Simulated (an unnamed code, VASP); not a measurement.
# ZnPS3 in two plane-wave programs

One calculation is typed for both programs; each brings its own data sets. How far apart do they land? The cell is taken from a series of runs on this material, whose earlier steps may have relaxed, scaled, displaced or heated it; both programs get it as it stands.

Method: plane waves, with VASP 6.6.1 beside it; LDA, in the unnamed code.

### Step 1. The starting structure

The structure is monoclinic, space group C2/m (No. 12). The conventional cell has a = 5.848 Å, b = 10.138 Å, c = 6.591 Å, α = 90.00°, β = 107.03°, γ = 90.00°. Nearest to Zn lie 6 S at 2.50 to 2.51 Å. P has 3 S at 2.03 Å and 1 P at 2.19 Å nearest. Nearest to S lie 1 P at 2.03 Å and 2 Zn at 2.50 Å. Nearest to S lie 1 P at 2.03 Å and 2 Zn at 2.51 Å. Farther neighbours and most contacts between anions are not listed.

### Step 2. VASP: single point, LDA

A single point takes one fixed geometry, so differences don't come from the geometry; what else differs is listed under the comparison.

Lines of VASP's logs that name or quote its potential files are left out.

INCAR

```
SYSTEM = ZnPS3
PREC = Accurate
ENCUT = 500
EDIFF = 1E-06
NELM = 120
ISMEAR = -1
SIGMA = 0.02
LREAL = .FALSE.
ALGO = Normal
GGA = PW92
NBANDS = 45
LORBIT = 11
LWAVE = .FALSE.
LCHARG = .FALSE.
ISIF = 2
LASPH = .TRUE.
GGA_COMPAT = .FALSE.
EFERMI = MIDGAP
KPAR = 2
```

POSCAR

```
ZnPS3
1.0
    2.9240690911     -5.0688577610      0.0003371582
    2.9240690911      5.0688577610      0.0003371582
   -1.9310533625      0.0000000000      6.3013118549
Zn P S
2 2 6
Direct
    0.6674069794      0.3325930206      0.0000000000
    0.3325930206      0.6674069794      0.0000000000
    0.9420055719      0.9420055719      0.8265363257
    0.0579944281      0.0579944281      0.1734636743
    0.5801601651      0.9164309796      0.7487702062
    0.0835690204      0.4198398349      0.2512297938
    0.7466137585      0.7466137585      0.2506205515
    0.2533862415      0.2533862415      0.7493794485
    0.4198398349      0.0835690204      0.2512297938
    0.9164309796      0.5801601651      0.7487702062
```

KPOINTS

```
Automatic mesh
0
Gamma
6 6 4
0 0 0
```

Potentials, in the order of the species: Zn, P and S (LDA family, release 64).

Launch:

```
mpirun -np 2 vasp_std
```

Numbers of over 12 decimals in the logs are rounded to 6 here.

What it wrote:

```text
[banner, memory and clock lines left out]
running    2 mpi-ranks, on    1 nodes
 distrk:  each k-point on    1 cores,    2 groups
 distr:  one band on    1 cores,    1 groups

 POSCAR found type information on POSCAR ZnP S
 POSCAR found :  3 types and      10 ions
|                                                                             |
|               ----> ADVICE to this user running VASP <----                  |
|                                                                             |
|     You enforced a specific xc type in the INCAR file but a different       |
|     [... a line on the potential file left out ...]
|     I HOPE YOU KNOW WHAT YOU ARE DOING!                                     |
|                                                                             |

 LDA part: xc-table for (Slater(with rela. corr.)+PW92), standard interpolation
 POSCAR, INCAR and KPOINTS ok, starting setup
 FFT: planning ... GRIDC
 FFT: planning ... GRID_SOFT
 FFT: planning ... GRID
 WAVECAR not read
 entering main loop
       N       E                     dE             d eps       ncg     rms          rms(c)
DAV:   1     0.546964089594E+03    0.54696E+03   -0.29768E+04  4230   0.155E+03
DAV:   2     0.253385426865E+02   -0.52163E+03   -0.49898E+03  4518   0.362E+02
DAV:   3    -0.468168645710E+02   -0.72155E+02   -0.70825E+02  4951   0.135E+02
DAV:   4    -0.497795473736E+02   -0.29627E+01   -0.29344E+01  5156   0.284E+01
DAV:   5    -0.498527967344E+02   -0.73249E-01   -0.73046E-01  5255   0.457E+00    0.245E+01
DAV:   6    -0.484009758606E+02    0.14518E+01   -0.28309E+00  6332   0.361E+01    0.161E+01
DAV:   7    -0.483176389348E+02    0.83337E-01   -0.27743E+00  4724   0.717E+00    0.263E+00
DAV:   8    -0.482701264104E+02    0.47513E-01   -0.20170E-01  5382   0.260E+00    0.156E+00
DAV:   9    -0.482658636938E+02    0.42627E-02   -0.46363E-02  5716   0.168E+00    0.491E-01
DAV:  10    -0.482658634430E+02    0.25078E-06   -0.29034E-03  5864   0.721E-01    0.198E-01
DAV:  11    -0.482658785019E+02   -0.15059E-04   -0.59307E-04  6100   0.270E-01    0.448E-02
DAV:  12    -0.482658802427E+02   -0.17408E-05   -0.71036E-05  5424   0.750E-02    0.213E-02
DAV:  13    -0.482658788050E+02    0.14377E-05   -0.11994E-05  5980   0.436E-02    0.136E-02
DAV:  14    -0.482658787861E+02    0.18935E-07   -0.24494E-06  3395   0.209E-02
   1 F= -.48265879E+02 E0= -.48265879E+02  d E =0.000000E+00
```

OUTCAR, selected parts (step 2):

```text
ion  position               nearest neighbor table
   1  0.667  0.333  0.000-   9 2.50  10 2.50   5 2.50   6 2.50   7 2.51   8 2.51
   2  0.333  0.667  0.000-   5 2.50   6 2.50   9 2.50  10 2.50   7 2.51   8 2.51
   3  0.942  0.942  0.827-   5 2.03  10 2.03   8 2.03   4 2.19
   4  0.058  0.058  0.173-   6 2.03   9 2.03   7 2.03   3 2.19
   5  0.580  0.916  0.749-   3 2.03   2 2.50   1 2.50
   6  0.084  0.420  0.251-   4 2.03   2 2.50   1 2.50
   7  0.747  0.747  0.251-   4 2.03   2 2.51   1 2.51
   8  0.253  0.253  0.749-   3 2.03   2 2.51   1 2.51
   9  0.420  0.084  0.251-   4 2.03   1 2.50   2 2.50
  10  0.916  0.580  0.749-   3 2.03   1 2.50   2 2.50

  LATTYP: Found a base centered monoclinic cell.
 ALAT       =     5.8481382211
 B/A-ratio  =     1.7334945138
 C/A-ratio  =     1.1269503294
 COS(beta)  =    -0.2928926223

 Subroutine GETGRP returns: Found  4 space group operations
 (whereof  4 operations were pure point group operations)

The static configuration has the point symmetry C_2h.

 Found     47 irreducible k-points:

   k-points           NKPTS =     47   k-points in BZ     NKDIM =     47   number of bands    NBANDS=     45

   dimension x,y,z NGX =    48 NGY =   48 NGZ =   48
   dimension x,y,z NGXF=    96 NGYF=   96 NGZF=   96

   ENCUT  =  500.0 eV  36.75 Ry    6.06 a.u.  10.67 10.67 12.02*2*pi/ulx,y,z

   NELECT =      70.0000    total number of electrons

 k-points in reciprocal lattice and weights: Automatic mesh
   0.00000000  0.00000000  0.00000000       0.007
   0.16666667 -0.00000000 -0.00000000       0.028
   0.33333333 -0.00000000 -0.00000000       0.028
   0.50000000  0.00000000 -0.00000000       0.014
   0.16666667  0.16666667 -0.00000000       0.014
   0.33333333  0.16666667 -0.00000000       0.028
   0.50000000  0.16666667 -0.00000000       0.028
  -0.33333333  0.16666667  0.00000000       0.028
  -0.16666667  0.16666667  0.00000000       0.014
[...]
-0.33333333  0.33333333  0.50000000       0.014
   0.50000000  0.50000000  0.50000000       0.007

 average (electrostatic) potential at core
       1 -35.6244       2 -35.6244       3 -86.8779       4 -86.8779       5 -87.5415
       6 -87.5415       7 -87.5546       8 -87.5546       9 -87.5415      10 -87.5415

 E-fermi :   5.1213

 k-point     1 :       0.0000    0.0000    0.0000
  band No.  band energies     occupation
    ...
     31       2.6512      2.00000
     32       3.0893      2.00000
     33       3.1741      2.00000
     34       3.5878      2.00000
     35       3.6381      2.00000
     36       6.1327      0.00000
     37       7.2456      0.00000
     38       7.3362      0.00000
     39       7.6524      0.00000
     40       7.8911      0.00000
    ...

 k-point     2 :       0.1667   -0.0000   -0.0000
  band No.  band energies     occupation
    ...
     31       2.6094      2.00000
     32       2.8994      2.00000
     33       2.9952      2.00000
     34       3.2475      2.00000
     35       3.5082      2.00000
     36       6.6655      0.00000
     37       7.4033      0.00000
     38       7.5945      0.00000
     39       7.6353      0.00000
     40       7.8203      0.00000
    ...

 k-point     3 :       0.3333   -0.0000   -0.0000
  band No.  band energies     occupation
    ...
     31       2.6375      2.00000
     32       2.8225      2.00000
     33       3.0365      2.00000
     34       3.3591      2.00000
     35       3.4210      2.00000
     36       7.0432      0.00000
     37       7.3022      0.00000
     38       7.3718      0.00000
     39       7.4366      0.00000
     40       7.9029      0.00000
    ...

  Total       -0.4955077     -0.5484831     -0.0959350      0.0000000      0.0000000     -0.0082196
  in kB       -4.2499807     -4.7043519     -0.8228366      0.0000000      0.0000000     -0.0704998
  external PRESSURE =      -3.2590564 kB  Pullay stress =       0.0000000 kB

  energy-cutoff  :      500.00
  volume of cell :      186.80
      direct lattice vectors                 reciprocal lattice vectors
     2.924069091 -5.068857761  0.000337158     0.170988550 -0.098641553  0.052399885
     2.924069091  5.068857761  0.000337158     0.170988550  0.098641553  0.052399885
    -1.931053362  0.000000000  6.301311855    -0.000018298  0.000000000  0.158691506

 POSITION                                       TOTAL-FORCE (eV/Angst)
 -----------------------------------------------------------------------------------
      2.92407     -1.69712      0.00034        -0.000000      0.001065     -0.000000
      2.92407      1.69712      0.00034        -0.000000     -0.001065     -0.000000
      3.91289      0.00000      5.20890        -0.003402     -0.000000     -0.053396
      0.00419      0.00000      1.09309         0.003402     -0.000000      0.053396
      2.93022      1.70451      4.71874         0.057505     -0.091879      0.013643
      0.98686      1.70451      1.58325        -0.057505     -0.091879     -0.013643
      3.88234      0.00000      1.57974         0.110301     -0.000000     -0.014852
      0.03475      0.00000      4.72224        -0.110301     -0.000000      0.014852
      0.98686     -1.70451      1.58325        -0.057505      0.091879     -0.013643
      2.93022     -1.70451      4.71874         0.057505      0.091879      0.013643
 -----------------------------------------------------------------------------------
    total drift:                                0.000000      0.000000     -0.000000

  FREE ENERGIE OF THE ION-ELECTRON SYSTEM (eV)
  ---------------------------------------------------
  free  energy   TOTEN  =       -48.2658787861 eV

  energy  without entropy=      -48.2658787861  energy(sigma->0) =      -48.26587879

 total charge
# of ion       s       p       d       tot
------------------------------------------
    1        0.485   0.424   9.821  10.730
    2        0.485   0.424   9.821  10.730
    3        0.994   1.452   0.000   2.446
    4        0.994   1.452   0.000   2.446
    5        1.361   2.355   0.000   3.715
    6        1.361   2.355   0.000   3.715
    7        1.360   2.358   0.000   3.717
    8        1.360   2.358   0.000   3.717
    9        1.361   2.355   0.000   3.715
   10        1.361   2.355   0.000   3.715
--------------------------------------------------
tot         11.120  17.886  19.642  48.648

[... 3 further parts left out ...]
```

The run ends at a pressure of -0.33 GPa, with forces up to 0.11 eV/Å.

### Step 3. The unnamed code: single point, LDA

The unnamed code runs on its default PAW (the set named soft_2) files.

The same cell, functional (in two slightly different forms), mesh and smearing now go to the unnamed code, which takes its cutoff from its data sets.

input.yaml

```yaml
crystal:
  lattice:
    - [2.9240690911, -5.068857761, 0.0003371582]
    - [2.9240690911, 5.068857761, 0.0003371582]
    - [-1.9310533625, 0.0, 6.3013118549]
  atoms:
    - { symbol: Zn, position: [0.6674069794, 0.3325930206, 0.0] }
    - { symbol: Zn, position: [0.3325930206, 0.6674069794, 0.0] }
    - { symbol: P, position: [0.9420055719, 0.9420055719, 0.8265363257] }
    - { symbol: P, position: [0.0579944281, 0.0579944281, 0.1734636743] }
    - { symbol: S, position: [0.5801601651, 0.9164309796, 0.7487702062] }
    - { symbol: S, position: [0.0835690204, 0.4198398349, 0.2512297938] }
    - { symbol: S, position: [0.7466137585, 0.7466137585, 0.2506205515] }
    - { symbol: S, position: [0.2533862415, 0.2533862415, 0.7493794485] }
    - { symbol: S, position: [0.4198398349, 0.0835690204, 0.2512297938] }
    - { symbol: S, position: [0.9164309796, 0.5801601651, 0.7487702062] }
kpoints:
  mp_grid: { grid: [6, 6, 4] }
  band_path:
    path:
      - [[0.0, 0.0, 0.0], [-0.5, 0.5, 0.0], [-0.5, 0.5, 0.5], [0.0, 0.0, 0.5], [0.0, 0.0, 0.0]]
      - [[-0.5, 0.0, 0.5], [0.0, 0.0, 0.0], [-0.5, 0.0, 0.0]]
    npoints: 10
hamiltonian:
  xc: lda
scf:
  occupations: { method: fermi_dirac, width: 0.02 }
  n_extra_bands: 7
output:
  eigenvalues: true
  forces: true
  stress: true
```

Launch:

```
dft run input.yaml --threads 4 --pin off --max-ram 18432MiB --backend cpu --events-out ev --progress --plain --runs-dir out
```

What it wrote:

```text
scf.n_extra_bands = 7 over 35 filled bands (N_el = 70.0): the run solves 42 bands
Engine: dft, aarch64-unknown-linux-gnu
Pseudopotentials: kind: paw
Pseudopotential: Zn, paw, valence charge 12, recommended cutoff 420 eV (normal), Zn.paw
Pseudopotential: P, paw, valence charge 5, recommended cutoff 420 eV (normal), P.paw
Pseudopotential: S, paw, valence charge 6, recommended cutoff 420 eV (normal), S.paw
Functional definition: SPW92
  exchange = slater_x
  correlation = pw_c
Crystal: 10 atoms, lattice volume = 186.799 Å³
Basis set: ecut = 420 eV, 3641 PW (Γ)
Bands: 42, of which v1, the nominal top of the filled ones, is band 35 counted from 1 (34 counted from 0)
Symmetry: 4 space group operations
Space group: C2/m (ITA 12), of the structure as read, at distance tolerance 5.7e-5 Å
k-points: 47 of 144
Non-local potential: Zn, projectors of the file, l = 0: 2, l = 1: 2, l = 2: 3, l = 3: 1
Non-local potential: P, projectors of the file, l = 0: 2, l = 1: 2, l = 2: 2
Non-local potential: S, projectors of the file, l = 0: 2, l = 1: 2, l = 2: 2
PAW form: soft (Blöchl's): semilocal exchange-correlation on the pseudo side does not see the compensation charge
PAW frozen core: Zn, regenerated for the run's functional, and the local potential with it (the file was generated under x = pbe(κ = 0.804, μ = 0.219515), c = pbe(β = 0.066725))
PAW frozen core: P, regenerated for the run's functional, and the local potential with it (the file was generated under x = pbe(κ = 0.804, μ = 0.219515), c = pbe(β = 0.066725))
PAW frozen core: S, regenerated for the run's functional, and the local potential with it (the file was generated under x = pbe(κ = 0.804, μ = 0.219515), c = pbe(β = 0.066725))
PAW one-centre angular grid: Zn, 590 points (default); XC on 64 Gauss nodes
PAW one-centre angular grid: P, 110 points (default); XC on 64 Gauss nodes
PAW one-centre angular grid: S, 110 points (default); XC on 64 Gauss nodes
Initial density: superposition of atomic densities (neutral atoms: chi_scale 0, normalization atom), corrected by the library's trained network
Initial wavefunctions: pseudopotential atomic-orbital guess
Functional: x = slater, c = lda
SCF iter   1: F=—  HF=-13165.904603 eV  |F-HF|=—  |Δ(HF+E_count)|=         —  Δρ=6.29e-3  dr2=6.03e-2  ethr=1.77e-3  ⟨swp⟩=11.1  Hψ=11098  notcnv=0  defer=1
preconditioner: auto → Resta (q_TF=auto, 2.317 Å⁻¹)  ε∞=6.6  [insulator: Δε(μ)=1.939 eV  Ē_g=9.609 eV  σ=0.020 eV  W_gap=1.00  n_scr=38 (ndim 8)  ℏωp=22.7 eV  f_vac=0.015  D(μ)=0.00/eV (n_scr^D=0)  ε∞_Penn≈6.6]
SCF iter   2: F=—  HF=-13165.890877 eV  |F-HF|=—  |Δ(HF+E_count)|=   1.37e-2  Δρ=3.18e-3  dr2=1.66e-2  ethr=8.61e-5  ⟨swp⟩=2.1  Hψ=3829  notcnv=0  defer=64
SCF iter   3: F=—  HF=-13165.888229 eV  |F-HF|=—  |Δ(HF+E_count)|=   2.65e-3  Δρ=1.89e-3  dr2=4.05e-3  ethr=2.37e-5  ⟨swp⟩=2.2  Hψ=3489  notcnv=0  defer=68
SCF iter   4: F=—  HF=-13165.886106 eV  |F-HF|=—  |Δ(HF+E_count)|=   2.12e-3  Δρ=3.31e-4  dr2=3.69e-4  ethr=5.79e-6  ⟨swp⟩=2.0  Hψ=3432  notcnv=0  defer=68
SCF iter   5: F=—  HF=-13165.886057 eV  |F-HF|=—  |Δ(HF+E_count)|=   4.89e-5  Δρ=1.44e-4  dr2=5.17e-5  ethr=5.27e-7  ⟨swp⟩=2.0  Hψ=3478  notcnv=0  defer=68
SCF iter   6: F=—  HF=-13165.886090 eV  |F-HF|=—  |Δ(HF+E_count)|=   3.25e-5  Δρ=4.67e-5  dr2=6.71e-6  ethr=7.38e-8  ⟨swp⟩=2.0  Hψ=3107  notcnv=0  defer=68
SCF iter   7: F=—  HF=-13165.886091 eV  |F-HF|=—  |Δ(HF+E_count)|=   1.38e-6  Δρ=1.13e-5  dr2=3.79e-7  ethr=9.59e-9  ⟨swp⟩=2.5  Hψ=3404  notcnv=0  defer=68
SCF iter   8: F=-13165.886091 eV  HF=-13165.886091 eV  |F-HF|=8.03e-9  |Δ(HF+E_count)|=   4.31e-8  Δρ=2.28e-6  dr2=1.62e-8  ethr=1.43e-10  ⟨swp⟩=12.0  Hψ=10099  notcnv=0
SCF 1 converged in 8 iterations: F = -13165.886091 eV  dr2 = 1.62e-8
  greatest PAW one-centre occupation: 0.988 electrons in one spin orbital (limit 2), on the Zn atom at site 1 (counted from 0), in its partial waves of l = 2
NSCF: frozen V_eff on 62 k-points
SCF converged after 8 iterations
Free energy (F): -13165.886091 eV
Harris-Foulkes:  -13165.886091 eV  (|F-HF|=8.03e-9)
Internal energy: -13165.886091 eV  (E = F + TS)
E sigma→0 (E₀):  -13165.886091 eV
Fermi energy:    7.315132 eV
--- Per-component energies (eV) ---
  E_band       = 7.319896
  E_kinetic    = 1057.395607
  E_local      = -5443.543868  (includes V_loc(G=0)·N_el)
  E_nonlocal   = 1485.180087
  E_hartree    = 2260.308081
  E_xc         = -973.563505
  E_vxc        = -758.790399  (∫ρ·V_xc dr)
  E_paw        = -8009.913158  (= ΣΔE_a)
  E_vpaw       = -853.536798  (= ΣTr[D̂ρ^β])
  E_aug_tail   = -0.000723  (compensation charges beyond the density's cutoff)
  E_ewald      = -3546.016783
  E_core_change = 4.268171  (= ΣΔE_core)
  E_smearing   = -0.000000  (= −TS)
  E_closure    = -0.000000  (closes the sum)
  Σ components = -13165.886091   (vs F -13165.886091, Δ=0.00e0)
--- Forces (eV/Å), atoms counted from 1 ---
  atom   1  Zn    -0.00000000     0.00117153     0.00000000
  atom   2  Zn     0.00000000    -0.00117153    -0.00000000
  atom   3  P     -0.00321904     0.00000000    -0.00414344
  atom   4  P      0.00321904    -0.00000000     0.00414344
  atom   5  S      0.00164419     0.00489436    -0.00287568
  atom   6  S     -0.00164419     0.00489436     0.00287568
  atom   7  S     -0.00050650     0.00000000     0.00097932
  atom   8  S      0.00050650    -0.00000000    -0.00097932
  atom   9  S     -0.00164419    -0.00489436     0.00287568
  atom  10  S      0.00164419    -0.00489436    -0.00287568
  max |Σ_I F_I| component: 8.67e-19 eV/Å
--- Stress (GPa, compression-positive) ---
        0.025874      -0.000000      -0.005092
       -0.000000      -0.015113      -0.000000
       -0.005092      -0.000000      -0.013786
  P = ⅓ Tr σ = -0.0010 GPa (-0.010 kbar)
--- Band table (eV; the first three rows and the last of 47) ---
  k-point 0: bands = [... 31 lower, 5.2861, 5.3713, 5.7875, 5.8376, 8.2932, 9.4089, 9.5146, 9.8316, ... 3 higher]
  k-point 1: bands = [... 31 lower, 5.2862, 5.2871, 5.8422, 5.8566, 8.5697, 9.4547, 9.8115, 9.8362, ... 3 higher]
  k-point 2: bands = [... 31 lower, 5.2190, 5.2974, 5.8538, 5.9189, 8.7753, 9.4009, 9.6526, 9.7598, ... 3 higher]
  k-point 46: bands = [... 31 lower, 4.4780, 5.2270, 5.6935, 5.7907, 8.9618, 9.1373, 9.4835, 9.7067, ... 3 higher]
```

The job ended after 12 s (4 threads of Arm Neoverse V1, shared host; peak memory 0.68 GiB).

### Step 4. Comparison

Known differences besides the potentials themselves: the cutoff is 420 eV in the unnamed code and 500 eV in VASP; VASP's log shows a relativistic correction to its local exchange, the unnamed code's none. Total energies have different zeros and are not compared.

Both answers:

```csv
quantity,unnamed code,VASP,difference
pressure (GPa),0.00,-0.33,+0.32
gap on the k mesh (eV),1.980,2.023,-0.043
```

Forces (eV/Å; atoms numbered as in POSCAR):

```csv
atom,"unnamed code x, y, z","VASP x, y, z"
Zn1,"0.000, 0.001, 0.000","0.000, 0.001, 0.000"
Zn2,"0.000, -0.001, 0.000","0.000, -0.001, 0.000"
P3,"-0.003, 0.000, -0.004","-0.003, 0.000, -0.053"
P4,"0.003, 0.000, 0.004","0.003, 0.000, 0.053"
S5,"0.002, 0.005, -0.003","0.058, -0.092, 0.014"
S6,"-0.002, 0.005, 0.003","-0.058, -0.092, -0.014"
S7,"-0.001, 0.000, 0.001","0.110, 0.000, -0.015"
S8,"0.001, 0.000, -0.001","-0.110, 0.000, 0.015"
S9,"-0.002, -0.005, 0.003","-0.058, 0.092, -0.014"
S10,"0.002, -0.005, -0.003","0.058, 0.092, 0.014"
```

The forces differ by 52 meV/Å r.m.s., where the r.m.s. force is 0.003 eV/Å in the unnamed code and 0.051 eV/Å in VASP: the atoms lie near their places of rest in the unnamed code, so a percentage would say little (all taken over all components). A gap on the mesh is an upper bound, since the band edges may lie between its points.

### Step 5. Results

```
r.m.s. force difference (single point, LDA)         : 52 meV/Å
difference in gap on the k mesh (single point, LDA) : -0.043 eV
```

The r.m.s. force difference is 52 meV/Å (single point, LDA), beyond the 12 meV/Å picked in this series as the mark of a large difference. What causes the difference of the single point, LDA pair stays open here. How closely two codes agree says nothing of how well the functional describes the real material.

[Lines on the potential files, build, host, timing and source positions are cut from VASP's logs without a mark.]

[Logs are printed without paths, hosts, clocks, repeated set-up lines and the standing remarks that a program may print on its own settings, such as how far it seeks lower states.]

[Hosts, paths, dates, database ids (printed as entryN), source tags and the programs' standing remarks are cut or masked in the printed files.]

[VASP runs that did not converge can be left out without a line of their own.]
